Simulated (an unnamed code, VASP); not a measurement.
**Cross-check of Mg3Rh (P6_3cm) between VASP and the unnamed code**

Wanted: the spread between two codes on one cell, functional and k mesh. The cell is taken from a series of runs on this material, whose earlier steps may have relaxed, scaled, displaced or heated it; both programs get it as it stands.

Method: plane waves, with VASP 6.6.1 beside it; PBEsol, in the unnamed code.

### 1. Set-up

Symmetry: P6_3cm, No. 185, hexagonal system. Conventional cell: a = 7.883 Å, b = 7.883 Å, c = 8.207 Å, α = 90.00°, β = 90.00°, γ = 120.00°. Nearest to Mg lie 3 Rh at 2.64 Å and 3 Mg at 2.97 Å. Mg has 3 Rh at 2.68 Å and 6 Mg at 3.03 to 3.05 Å nearest. Nearest to Mg lie 3 Rh at 2.73 to 2.80 Å and 7 Mg at 2.90 to 3.03 Å. Mg has 2 Rh at 2.72 to 2.74 Å and 4 Mg at 2.90 to 2.99 Å nearest. Nearest to Rh lie 8 Mg at 2.64 to 2.80 Å. Farther neighbours are not listed.

### 2. The unnamed code: relaxation of cell and atoms, PBEsol

The unnamed code runs on its default PAW (the set named soft_2) files.

The relaxed volume is the usual yardstick between codes: in a stiff, nearly cubic crystal its relative difference is about their pressure difference at one cell divided by the bulk modulus.

Input file input.yaml:

```yaml
crystal:
  lattice:
    - [7.883286, 0.0, 0.0]
    - [-3.941643, 6.827126, 0.0]
    - [0.0, 0.0, 8.2071128]
  atoms:
    - { symbol: Mg, position: [0.0, 0.0, 0.31541969] }
    - { symbol: Mg, position: [0.0, 0.0, 0.81541969] }
    - { symbol: Mg, position: [0.33333333, 0.66666667, 0.20288273] }
    - { symbol: Mg, position: [0.66666667, 0.33333333, 0.70288273] }
    - { symbol: Mg, position: [0.33333333, 0.66666667, 0.70288273] }
    - { symbol: Mg, position: [0.66666667, 0.33333333, 0.20288273] }
    - { symbol: Mg, position: [0.28331493, 0.28331493, 0.57730534] }
    - { symbol: Mg, position: [0.0, 0.28331493, 0.07730534] }
    - { symbol: Mg, position: [0.28331493, 0.0, 0.07730534] }
    - { symbol: Mg, position: [0.71668507, 0.0, 0.57730534] }
    - { symbol: Mg, position: [0.0, 0.71668507, 0.57730534] }
    - { symbol: Mg, position: [0.71668507, 0.71668507, 0.07730534] }
    - { symbol: Mg, position: [0.62483033, 0.62483033, 0.41945393] }
    - { symbol: Mg, position: [0.0, 0.62483033, 0.91945393] }
    - { symbol: Mg, position: [0.62483033, 0.0, 0.91945393] }
    - { symbol: Mg, position: [0.37516967, 0.0, 0.41945393] }
    - { symbol: Mg, position: [0.0, 0.37516967, 0.41945393] }
    - { symbol: Mg, position: [0.37516967, 0.37516967, 0.91945393] }
    - { symbol: Rh, position: [0.32743243, 0.32743243, 0.24767834] }
    - { symbol: Rh, position: [0.0, 0.32743243, 0.74767834] }
    - { symbol: Rh, position: [0.32743243, 0.0, 0.74767834] }
    - { symbol: Rh, position: [0.67256757, 0.0, 0.24767834] }
    - { symbol: Rh, position: [0.0, 0.67256757, 0.24767834] }
    - { symbol: Rh, position: [0.67256757, 0.67256757, 0.74767834] }
basis:
  ecutwfc: 420
  xc_grid: 2
hamiltonian:
  xc: pbesol
kpoints:
  mp_grid: { grid: [6, 6, 5] }
scf:
  occupations: { method: fermi_dirac, width: 0.05 }
  max_iter: 150
output:
  forces: true
  stress: true
relax:
  f_tol: 0.01
  max_steps: 60
  cell: {}
checkpoint:
  write: "../pbesol.run"
  compress: false
  write_wavefunctions: false
  write_every: 100000
```

The run is started by

```
$ dft run input.yaml --threads 4 --pin off --max-ram 5652MiB --backend cpu --events-out ev --progress --plain --runs-dir out
```

Numbers of over 12 decimals in the logs are rounded to 6 here.

The log of the run:

```text
Engine: dft, aarch64-unknown-linux-gnu
Pseudopotentials: kind: paw
Pseudopotential: Mg, paw, valence charge 10, recommended cutoff 420 eV (normal), Mg.paw
Pseudopotential: Rh, paw, valence charge 17, recommended cutoff 420 eV (normal), Rh.paw
Functional definition: PBEsol
  exchange = pbesol_x
  correlation = pbesol_c
Crystal: 24 atoms, lattice volume = 441.708 Å³
Basis set: ecut = 420 eV, 8625 PW (Γ), exchange–correlation on 108×108×120 points (8 copies of the dense FFT grid, shifted against one another)
Bands: 170, of which v1, the nominal top of the filled ones, is band 141 counted from 1 (140 counted from 0)
Symmetry: 12 space group operations
Space group: P63cm (ITA 185), of the structure as read, at distance tolerance 7.6e-5 Å
k-points: 21 of 180 (time reversal used)
Non-local potential: Mg, projectors of the file, l = 0: 3, l = 1: 2, l = 2: 1
Non-local potential: Rh, projectors of the file, l = 0: 3, l = 1: 2, l = 2: 2, l = 3: 1
PAW form: soft (Blöchl's): semilocal exchange-correlation on the pseudo side does not see the compensation charge
PAW frozen core: Mg, regenerated for the run's functional, and the local potential with it (the file was generated under x = pbe(κ = 0.804, μ = 0.219515), c = pbe(β = 0.066725))
PAW frozen core: Rh, regenerated for the run's functional, and the local potential with it (the file was generated under x = pbe(κ = 0.804, μ = 0.219515), c = pbe(β = 0.066725))
PAW one-centre angular grid: Mg, 110 points (default); XC on 64 Gauss nodes
PAW one-centre angular grid: Rh, 590 points (default); XC on 64 Gauss nodes
Initial density: superposition of atomic densities (neutral atoms: chi_scale 0, normalization atom), corrected by the library's trained network
Initial wavefunctions: pseudopotential atomic-orbital guess
Functional: x = pbesol(κ = 0.804, μ = 0.123457), c = pbesol(β = 0.046)
SCF iter   1: F=—  HF=-72456.721780 eV  |F-HF|=—  |Δ(HF+E_count)|=         —  Δρ=7.58e-3  dr2=3.08e-1  ethr=1.77e-3  ⟨swp⟩=5.5  Hψ=12602  notcnv=0  defer=152
preconditioner: auto → Kerker (q_TF=auto, 2.532 Å⁻¹)  [metal: Δε(μ)=0.060 eV  Ē_g=5.676 eV  σ=0.050 eV  W_gap=0.27  n_scr=120 (ndim 8)  ℏωp=16.8 eV  f_vac=0.000  D(μ)=7.33/eV (n_scr^D=28)]
SCF iter   2: F=—  HF=-72456.674478 eV  |F-HF|=—  |Δ(HF+E_count)|=   4.73e-2  Δρ=2.87e-3  dr2=4.60e-2  ethr=1.09e-4  ⟨swp⟩=2.0  Hψ=4325  notcnv=0  defer=323
SCF iter   3: F=—  HF=-72456.667107 eV  |F-HF|=—  |Δ(HF+E_count)|=   7.37e-3  Δρ=5.56e-4  dr2=1.51e-3  ethr=1.63e-5  ⟨swp⟩=2.0  Hψ=3986  notcnv=0  defer=323
SCF iter   4: F=—  HF=-72456.666845 eV  |F-HF|=—  |Δ(HF+E_count)|=   2.62e-4  Δρ=1.63e-4  dr2=2.17e-4  ethr=5.36e-7  ⟨swp⟩=2.0  Hψ=4179  notcnv=0  defer=323
SCF iter   5: F=—  HF=-72456.666779 eV  |F-HF|=—  |Δ(HF+E_count)|=   6.57e-5  Δρ=5.88e-5  dr2=3.70e-5  ethr=7.71e-8  ⟨swp⟩=2.0  Hψ=4178  notcnv=0  defer=323
SCF iter   6: F=—  HF=-72456.667080 eV  |F-HF|=—  |Δ(HF+E_count)|=   3.01e-4  Δρ=1.77e-5  dr2=1.82e-6  ethr=1.31e-8  ⟨swp⟩=2.0  Hψ=4184  notcnv=0  defer=323
SCF iter   7: F=—  HF=-72456.667079 eV  |F-HF|=—  |Δ(HF+E_count)|=   3.27e-7  Δρ=4.83e-6  dr2=1.35e-7  ethr=6.44e-10  ⟨swp⟩=2.0  Hψ=4192  notcnv=0  defer=323
SCF iter   8: F=-72456.667079 eV  HF=-72456.667079 eV  |F-HF|=1.53e-8  |Δ(HF+E_count)|=   2.83e-8  Δρ=1.81e-6  dr2=2.12e-8  ethr=3.55e-11  ⟨swp⟩=4.0  Hψ=10512  notcnv=0
SCF 1 converged in 8 iterations: F = -72456.667079 eV  dr2 = 2.12e-8
  greatest PAW one-centre occupation: 1.000 electrons in one spin orbital (limit 2), on the Mg atom at site 1 (counted from 0), in its partial waves of l = 0
relax step   1: F+E_penalty+E_count = -72456.66707944 eV  Δ(F+E_penalty+E_count) = +0.000e0 eV  max|allowed force component| = 2.316e-2 eV/Å  Δτ_max = 0.0000 Å  P = -0.373 GPa  Ω = 441.708 Å³  (8 SCF iters, dr2 threshold 1.00e-7 eV, accepted)
[...]
relax step   3: F+E_penalty+E_count = -72456.67415430 eV  Δ(F+E_penalty+E_count) = -3.492e-3 eV  max|allowed force component| = 3.702e-3 eV/Å  Δτ_max = 0.0094 Å  P = +0.004 GPa  Ω = 439.250 Å³  energy of the carried Pulay correction = +2.360e-4 eV  (6 SCF iters, dr2 threshold 2.27e-7 eV, accepted)
[...]
relax step   4: F+E_penalty+E_count = -72456.67393300 eV  Δ(F+E_penalty+E_count) = +2.213e-4 eV  max|allowed force component| = 3.678e-3 eV/Å  Δτ_max = 0.0000 Å  P = +0.004 GPa  Ω = 439.250 Å³  stress off target by 4.16e-2 GPa  SCF on the basis re-selected at this cell (its energy is not comparable with the rows above)  (9 SCF iters)
basis re-selected at this cell: Δ(F+E_penalty+E_count) = +2.213e-4 eV, ΔP = +0.000 GPa vs the last step (what re-selecting the basis moved, of the pressure what is left beyond the Pulay correction that the steps carried, after the strain that the cell walked since its last selection, with what the two solves' SCF thresholds leave and, on support functions, any second-order correction that the steps lacked; it is no m [...]
SCF converged after 9 iterations
Free energy (F): -72456.673933 eV
Harris-Foulkes:  -72456.673933 eV  (|F-HF|=0.00e0)
Internal energy: -72456.610185 eV  (E = F + TS)
E sigma→0 (E₀):  -72456.642059 eV
Entropy (-TS):   -0.063748 eV (-2.656 meV/atom)
Fermi energy:    9.205842 eV
--- Per-component energies (eV) ---
  E_band       = -7407.428170
  E_kinetic    = 4821.210671
  E_local      = -41687.107193  (includes V_loc(G=0)·N_el)
  E_nonlocal   = 3887.645345
  E_hartree    = 15013.199681
  E_xc         = -1842.567437
  E_vxc        = -2340.945966  (∫ρ·V_xc dr)
  E_paw        = -26207.934786  (= ΣΔE_a)
  E_vpaw       = -2114.635432  (= ΣTr[D̂ρ^β])
  E_aug_tail   = 0.005040  (compensation charges beyond the density's cutoff)
  E_ewald      = -26443.778225
  E_core_change = 2.716719  (= ΣΔE_core)
  E_smearing   = -0.063748  (= −TS)
  E_closure    = -0.000000  (closes the sum)
  Σ components = -72456.673933   (vs F -72456.673933, Δ=0.00e0)
--- Forces (eV/Å), atoms counted from 1 ---
  atom   1  Mg     0.00000000     0.00000000    -0.00367820
  atom   2  Mg    -0.00000000     0.00000000    -0.00367820
  atom   3  Mg     0.00000000    -0.00000000     0.00231766
  atom   4  Mg     0.00000000     0.00000000     0.00231766
  atom   5  Mg    -0.00000000    -0.00000000     0.00231766
  atom   6  Mg     0.00000000     0.00000000     0.00231766
  atom   7  Mg    -0.00011450    -0.00019832     0.00308485
  atom   8  Mg     0.00011450    -0.00019832     0.00308485
  atom   9  Mg    -0.00022899     0.00000000     0.00308485
  atom  10  Mg     0.00022899     0.00000000     0.00308485
  atom  11  Mg    -0.00011450     0.00019832     0.00308485
  atom  12  Mg     0.00011450     0.00019832     0.00308485
  atom  13  Mg     0.00020532     0.00035563    -0.00337996
  atom  14  Mg    -0.00020532     0.00035563    -0.00337996
  atom  15  Mg     0.00041064     0.00000000    -0.00337996
  atom  16  Mg    -0.00041064    -0.00000000    -0.00337996
  atom  17  Mg     0.00020532    -0.00035563    -0.00337996
  atom  18  Mg    -0.00020532    -0.00035563    -0.00337996
  atom  19  Rh    -0.00054728    -0.00094792    -0.00002377
  atom  20  Rh     0.00054728    -0.00094792    -0.00002377
  atom  21  Rh    -0.00109456    -0.00000000    -0.00002377
  atom  22  Rh     0.00109456    -0.00000000    -0.00002377
  atom  23  Rh    -0.00054728     0.00094792    -0.00002377
  atom  24  Rh     0.00054728     0.00094792    -0.00002377
  max |Σ_I F_I| component: 9.52e-7 eV/Å
--- Stress (GPa, compression-positive) ---
       -0.014198       0.000000       0.000000
        0.000000      -0.014198      -0.000000
        0.000000      -0.000000       0.041556
  P = ⅓ Tr σ = 0.0044 GPa (0.044 kbar)
--- Relaxed structure (3 steps of the walk, 3 accepted, 1 SCFs on fresh bases) ---
  F+E_penalty+E_count = -72456.67393300 eV   max|allowed force component| = 3.678e-3 eV/Å   (the final SCF, on the basis selected at the relaxed cell)
  cell:  # Å, volume = 439.2503 Å³
    - [7.855183, 0, 0]
    - [-3.927591, 6.802788, -2.5283552253405e-19]
    - [0, -3.03941902083667e-19, 8.219945]
  atoms:
    - { symbol: Mg, position: [0, 0, 0.316252] }
    - { symbol: Mg, position: [0, 0, 0.816252] }
    - { symbol: Mg, position: [0.333333, 0.666667, 0.202292] }
    - { symbol: Mg, position: [0.666667, 0.333333, 0.702292] }
    - { symbol: Mg, position: [0.333333, 0.666667, 0.702292] }
    - { symbol: Mg, position: [0.666667, 0.333333, 0.202292] }
    - { symbol: Mg, position: [0.284129, 0.284129, 0.577243] }
    - { symbol: Mg, position: [0, 0.284129, 0.077243] }
    - { symbol: Mg, position: [0.284129, 0, 0.077243] }
    - { symbol: Mg, position: [0.715871, 0, 0.577243] }
    - { symbol: Mg, position: [5.552404654953894e-17, 0.715871, 0.577243] }
    - { symbol: Mg, position: [0.715871, 0.715871, 0.077243] }
    - { symbol: Mg, position: [0.625668, 0.625668, 0.419570] }
    - { symbol: Mg, position: [1.110428452152488e-16, 0.625668, 0.919570] }
    - { symbol: Mg, position: [0.625668, 0, 0.919570] }
    - { symbol: Mg, position: [0.374332, 0, 0.419570] }
    - { symbol: Mg, position: [-5.550177823421468e-17, 0.374332, 0.419570] }
    - { symbol: Mg, position: [0.374332, 0.374332, 0.919570] }
    - { symbol: Rh, position: [0.327342, 0.327342, 0.247741] }
    - { symbol: Rh, position: [5.552785540148674e-17, 0.327342, 0.747741] }
    - { symbol: Rh, position: [0.327342, 0, 0.747741] }
    - { symbol: Rh, position: [0.672658, 0, 0.247741] }
    - { symbol: Rh, position: [1.1102783687705458e-16, 0.672658, 0.247741] }
    - { symbol: Rh, position: [0.672658, 0.672658, 0.747741] }
```

The job ended after 4.4 min (4 threads of Arm Neoverse N1, shared host).

Reading the cycles: dr2 is the Hartree energy of the density residual (eV), the measure of convergence; HF is the Harris–Foulkes estimate of the energy, which meets the free energy F at convergence.

[end of part 1 of 2]

[Lines on the potential files, build, host, timing and source positions are cut from VASP's logs without a mark.]

[Logs are printed without paths, hosts, clocks, repeated set-up lines and the standing remarks that a program may print on its own settings, such as how far it seeks lower states.]

[Hosts, paths, dates, database ids (printed as entryN), source tags and the programs' standing remarks are cut or masked in the printed files.]

[VASP runs that did not converge can be left out without a line of their own.]
